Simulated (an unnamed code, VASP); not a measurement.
# Cross-check of CeSb between VASP and the unnamed code

Wanted: the spread between two codes on one cell, functional and k mesh. The cell is taken from a series of VASP runs on this material, whose earlier steps may have relaxed, scaled or displaced it; both programs get it as it stands.

Program: the unnamed code. Level of theory: plane waves, with VASP 6.6.1 beside it; single point at PBE, DFT+U. Results are calculated unless marked as measured.

In doubt: a part-filled 4f shell, where there is one, can sit in one of many states, so energies may not be the lowest and differences between runs may mislead; derivatives with an open 4f shell can jump between states, which bears on forces and vibrations.

### 1. The structure

Symmetry: Fm-3m, No. 225, cubic system. The conventional cell has a = 6.399 Å, b = 6.399 Å, c = 6.399 Å, α = 90.00°, β = 90.00°, γ = 90.00°. Nearest to Ce lie 6 Sb at 3.20 Å. Sb has 6 Ce at 3.20 Å nearest. Farther neighbours are not listed.

Structure file:

```cif
data_structure
_symmetry_space_group_name_H-M 'Fm-3m'
_symmetry_Int_Tables_number 225
_cell_length_a 6.3990
_cell_length_b 6.3990
_cell_length_c 6.3990
_cell_angle_alpha 90.000
_cell_angle_beta 90.000
_cell_angle_gamma 90.000
_cell_volume 262.02
loop_
_atom_site_label
_atom_site_type_symbol
_atom_site_symmetry_multiplicity
_atom_site_Wyckoff_symbol
_atom_site_fract_x
_atom_site_fract_y
_atom_site_fract_z
_atom_site_occupancy
Ce1 Ce 4 a 0.00000 0.00000 0.00000 1
Sb1 Sb 4 b 0.00000 0.50000 0.00000 1
```

### 2. VASP: single point, PBE, DFT+U

A single point gives forces, pressure and levels at one fixed geometry, so differences don't come from the geometry; what else differs is listed under the comparison.

Lines of VASP's logs that name or quote its potential files are left out.

Input file INCAR:

```
SYSTEM = CeSb
PREC = Accurate
ENCUT = 350
EDIFF = 1E-06
NELM = 150
ISMEAR = -1
SIGMA = 0.1
LREAL = .FALSE.
ALGO = Normal
GGA = PE
NBANDS = 28
ISPIN = 2
MAGMOM = 1 -1 0 0
LDAU = .TRUE.
LDAUTYPE = 2
LDAUL = 3 -1
LDAUU = 6 0
LDAUJ = 0 0
LDAUPRINT = 1
LASPH = .TRUE.
LMAXMIX = 6
AMIX = 0.2
BMIX = 1E-04
AMIX_MAG = 0.8
BMIX_MAG = 1E-04
LORBIT = 11
LWAVE = .FALSE.
LCHARG = .TRUE.
KPAR = 4
```

Input file POSCAR:

```
CeSb
1.0
    0.0000000000      3.1995000000      3.1995000000
    6.3990000000      0.0000000000      6.3990000000
    6.3990000000      3.1995000000      3.1995000000
Ce Sb
2 2
Direct
    0.0000000000      0.0000000000      0.0000000000
    0.0000000000      0.5000000000      0.0000000000
    0.5000000000      0.0000000000      0.5000000000
    0.5000000000      0.5000000000      0.5000000000
```

Input file KPOINTS:

```
Automatic mesh
0
Gamma
12 6 12
0 0 0
```

Potentials, in the order of the species: Ce and Sb (PBE family, release 64).

Started as:

```
$ mpirun -np 4 vasp_std
```

Numbers of over 12 decimals in the logs are rounded to 6 here.

Output:

```text
[banner, memory and clock lines left out]
running    4 mpi-ranks, on    1 nodes
 distrk:  each k-point on    1 cores,    4 groups
 distr:  one band on    1 cores,    1 groups

 POSCAR found type information on POSCAR CeSb
 POSCAR found :  2 types and       4 ions
 LDA part: xc-table for (Slater+PW92), standard interpolation
 POSCAR, INCAR and KPOINTS ok, starting setup
 FFT: planning ... GRIDC
 FFT: planning ... GRID_SOFT
 FFT: planning ... GRID
 WAVECAR not read
 entering main loop
       N       E                     dE             d eps       ncg     rms          rms(c)
DAV:   1     0.324265231962E+03    0.32427E+03   -0.96117E+03 11200   0.895E+02
DAV:   2     0.277149217507E+02   -0.29655E+03   -0.28402E+03 15272   0.233E+02
DAV:   3    -0.201591797454E+02   -0.47874E+02   -0.46677E+02 15912   0.110E+02
DAV:   4    -0.223544662492E+02   -0.21953E+01   -0.21802E+01 20356   0.265E+01
DAV:   5    -0.225349500734E+02   -0.18048E+00   -0.18024E+00 19488   0.705E+00    0.123E+01
DAV:   6    -0.195388357313E+02    0.29961E+01   -0.99400E+00 17524   0.134E+01    0.468E+00
DAV:   7    -0.197084526385E+02   -0.16962E+00   -0.19450E+00 20812   0.577E+00    0.448E+00
DAV:   8    -0.197315287654E+02   -0.23076E-01   -0.79594E-01 17772   0.438E+00    0.318E+00
DAV:   9    -0.204031117532E+02   -0.67158E+00   -0.40182E+00 19040   0.485E+00    0.643E+00
DAV:  10    -0.204355707173E+02   -0.32459E-01   -0.26691E-01 20184   0.288E+00    0.576E+00
DAV:  11    -0.202744104550E+02    0.16116E+00   -0.37554E-01 18032   0.357E+00    0.369E+00
DAV:  12    -0.202017881460E+02    0.72622E-01   -0.33467E-02 19604   0.101E+00    0.321E+00
DAV:  13    -0.201481133931E+02    0.53675E-01   -0.97022E-01 19824   0.171E+00    0.274E+00
DAV:  14    -0.201704258868E+02   -0.22312E-01   -0.29582E-01 17404   0.186E+00    0.173E+00
[...]
DAV:  20    -0.201717881023E+02   -0.33762E-03   -0.75442E-04 18668   0.132E-01    0.115E-01
DAV:  21    -0.201717821541E+02    0.59483E-05   -0.81862E-04 17856   0.154E-01    0.353E-02
DAV:  22    -0.201717974131E+02   -0.15259E-04   -0.12445E-04 20392   0.568E-02    0.198E-02
DAV:  23    -0.201717814828E+02    0.15930E-04   -0.59199E-05 17720   0.411E-02    0.299E-02
DAV:  24    -0.201717939785E+02   -0.12496E-04   -0.47089E-05 17224   0.416E-02    0.111E-02
DAV:  25    -0.201717927392E+02    0.12393E-05   -0.97637E-06 17584   0.183E-02    0.912E-03
DAV:  26    -0.201717939832E+02   -0.12440E-05   -0.76368E-07 12136   0.701E-03    0.606E-03
DAV:  27    -0.201717942187E+02   -0.23551E-06   -0.93518E-07 12148   0.516E-03
   1 F= -.20171794E+02 E0= -.20011779E+02  d E =-.320030E+00  mag=     0.0000
```

Hardware: 4 MPI ranks of Intel Xeon Platinum 8488C (Sapphire Rapids), shared host.

From OUTCAR (step 2):

```text
ion  position               nearest neighbor table
   1  0.000  0.000  0.000-   4 3.20   4 3.20   4 3.20   3 3.20   4 3.20   3 3.20
   2  0.000  0.500  0.000-   3 3.20   3 3.20   3 3.20   4 3.20   3 3.20   4 3.20
   3  0.500  0.000  0.500-   2 3.20   2 3.20   2 3.20   1 3.20   2 3.20   1 3.20
   4  0.500  0.500  0.500-   1 3.20   1 3.20   1 3.20   2 3.20   1 3.20   2 3.20

  LATTYP: Found a simple tetragonal cell.
 ALAT       =     4.5247762928
 C/A-ratio  =     1.4142135624

 Subroutine GETGRP returns: Found 16 space group operations
 (whereof 16 operations were pure point group operations)

The static configuration has the point symmetry D_4h.

 Found    100 irreducible k-points:

   k-points           NKPTS =    100   k-points in BZ     NKDIM =    100   number of bands    NBANDS=     28

   dimension x,y,z NGX =    28 NGY =   56 NGZ =   48
   dimension x,y,z NGXF=    56 NGYF=  112 NGZF=   96

   ENCUT  =  350.0 eV  25.72 Ry    5.07 a.u.   6.90 13.80 11.95*2*pi/ulx,y,z

   NELECT =      34.0000    total number of electrons

 k-points in reciprocal lattice and weights: Automatic mesh
   0.00000000  0.00000000  0.00000000       0.001
   0.08333333  0.00000000  0.00000000       0.009
   0.16666667  0.00000000  0.00000000       0.009
   0.25000000  0.00000000  0.00000000       0.009
   0.33333333  0.00000000  0.00000000       0.009
   0.41666667  0.00000000  0.00000000       0.009
   0.50000000  0.00000000  0.00000000       0.002
   0.00000000  0.16666667  0.00000000       0.005
   0.08333333  0.16666667  0.00000000       0.019
[...]
o =  0.2647  v =  0.0000  0.0000  0.0000  0.0000  0.0000  0.0000  0.0000 -0.7935  0.0000 -0.6085 -0.0000 -0.0000 -0.0000 -0.0000      0.0000  0.0000  0.0000  0.0000  0.0000  0.0000  0.0000  0.0000  0.0000  0.0000  0.0000  0.0000  0.0000  0.0000
  o =  0.2664  v =  0.0000  0.0000  0.0000  0.0000  0.0000  0.0000  0.0000  0.0000 -0.0000 -0.0000 -0.0000 -0.6124  0.0000  0.7906      0.0000  0.0000  0.0000  0.0000  0.0000  0.0000  0.0000  0.0000  0.0000  0.0000  0.0000  0.0000  0.0000  0.0000

 average (electrostatic) potential at core
       1 -78.7586       2 -78.7586       3 -85.1431       4 -85.1431

 E-fermi :   6.8205

 spin component 1
 k-point     1 :       0.0000    0.0000    0.0000
  band No.  band energies     occupation
    ...
     13       5.9332      0.99986
     14       5.9332      0.99986
     15       6.2736      0.99580
     16       6.3855      0.98727
     17       6.3855      0.98727
     18       7.3429      0.00536
     19       7.3429      0.00536
     20       7.3458      0.00520
     21       7.6605      0.00022
     22       7.7701      0.00008
    ...

 k-point     2 :       0.0833    0.0000    0.0000
  band No.  band energies     occupation
    ...
     13       5.8041      0.99996
     14       5.9793      0.99978
     15       6.0938      0.99930
     16       6.1707      0.99850
     17       6.3650      0.98960
     18       7.1294      0.04359
     19       7.2602      0.01217
     20       7.2690      0.01116
     21       7.5386      0.00076
     22       7.5467      0.00070
    ...

 k-point     3 :       0.1667    0.0000    0.0000
  band No.  band energies     occupation
    ...
     13       5.2228      1.00000
     14       5.4826      1.00000
     15       5.6721      0.99999
     16       5.7023      0.99999
     17       6.6881      0.78999
     18       6.9860      0.16052
     19       7.0903      0.06309
     20       7.2022      0.02153
     21       7.7236      0.00012
     22       7.7249      0.00012
    ...

 k-point     4 :       0.2500    0.0000    0.0000
  band No.  band energies     occupation
    ...
     12       4.3549      1.00000
     13       4.7087      1.00000
     14       5.1074      1.00000
     15       5.2095      1.00000
     16       5.2295      1.00000
     17       6.8462      0.43612
     18       6.9412      0.23036
     19       7.0082      0.13279
     20       7.5200      0.00092
     21       8.0432      0.00000
    ...

 k-point     5 :       0.3333    0.0000    0.0000
  band No.  band energies     occupation
    ...
     12       3.5936      1.00000
     13       4.5895      1.00000
     14       4.7841      1.00000
     15       4.8443      1.00000
     16       4.8614      1.00000
     17       6.8777      0.36084
     18       6.9250      0.26033
     19       6.9741      0.17724
     20       8.0301      0.00001
     21       8.2769      0.00000
    ...

 k-point     6 :       0.4167    0.0000    0.0000
  band No.  band energies     occupation
    ...
     12       3.0569      1.00000
     13       4.5195      1.00000
     14       4.5707      1.00000
     15       4.6288      1.00000
     16       4.6332      1.00000
     17       6.8915      0.32975
     18       6.9188      0.27240
     19       6.9602      0.19838
     20       8.3343      0.00000
     21       8.4650      0.00000
    ...

  Total       -0.6009642     -0.5674654     -0.5674654     -0.0000000     -0.0000000      0.0000000
  in kB       -7.3494160     -6.9397467     -6.9397467     -0.0000000     -0.0000000      0.0000000
  external PRESSURE =      -7.0763032 kB  Pullay stress =       0.0000000 kB

  energy-cutoff  :      350.00
  volume of cell :      131.01
      direct lattice vectors                 reciprocal lattice vectors
     0.000000000  3.199500000  3.199500000    -0.156274418  0.156274418  0.156274418
     6.399000000  0.000000000  6.399000000     0.000000000 -0.156274418  0.156274418
     6.399000000  3.199500000  3.199500000     0.156274418  0.156274418 -0.156274418

 POSITION                                       TOTAL-FORCE (eV/Angst)
 -----------------------------------------------------------------------------------
      0.00000      0.00000      0.00000         0.000000     -0.000000     -0.000000
      3.19950      0.00000      3.19950        -0.000000      0.000000     -0.000000
      3.19950      3.19950      3.19950        -0.000000      0.000000     -0.000000
      6.39900      3.19950      6.39900         0.000000     -0.000000      0.000000
 -----------------------------------------------------------------------------------
    total drift:                               -0.000000      0.000000      0.000000

  FREE ENERGIE OF THE ION-ELECTRON SYSTEM (eV)
  ---------------------------------------------------
  free  energy   TOTEN  =       -20.1717942187 eV

  energy  without entropy=      -19.8517638183  energy(sigma->0) =      -20.01177902

 total charge
# of ion       s       p       d       f       tot
--------------------------------------------------
    1        1.992   5.722   0.874   0.851   9.439
    2        1.992   5.722   0.874   0.851   9.439
    3        1.123   1.405   0.017   0.000   2.545
    4        1.123   1.405   0.017   0.000   2.545
--------------------------------------------------
tot          6.232  14.253   1.781   1.702  23.969

 magnetization (x)
# of ion       s       p       d       f       tot
--------------------------------------------------
    1       -0.002  -0.005   0.035   0.771   0.799
    2        0.002   0.005  -0.035  -0.771  -0.799
    3        0.001   0.010  -0.001   0.000   0.010
    4       -0.001  -0.010   0.001   0.000  -0.010
--------------------------------------------------
tot          0.000   0.000  -0.000   0.000  -0.000

[... 1 further part left out ...]
```

The magnetic state follows from one typed start and may not be the lowest.

(Part 1 of 2 ends here.)

[Lines on the potential files, build, host, timing and source positions are cut from VASP's logs without a mark.]

[Logs are printed without paths, hosts, clocks, repeated set-up lines and the standing remarks that a program may print on its own settings, such as how far it seeks lower states.]

[Hosts, paths, dates, database ids (printed as entryN), source tags and the programs' standing remarks are cut or masked in the printed files.]
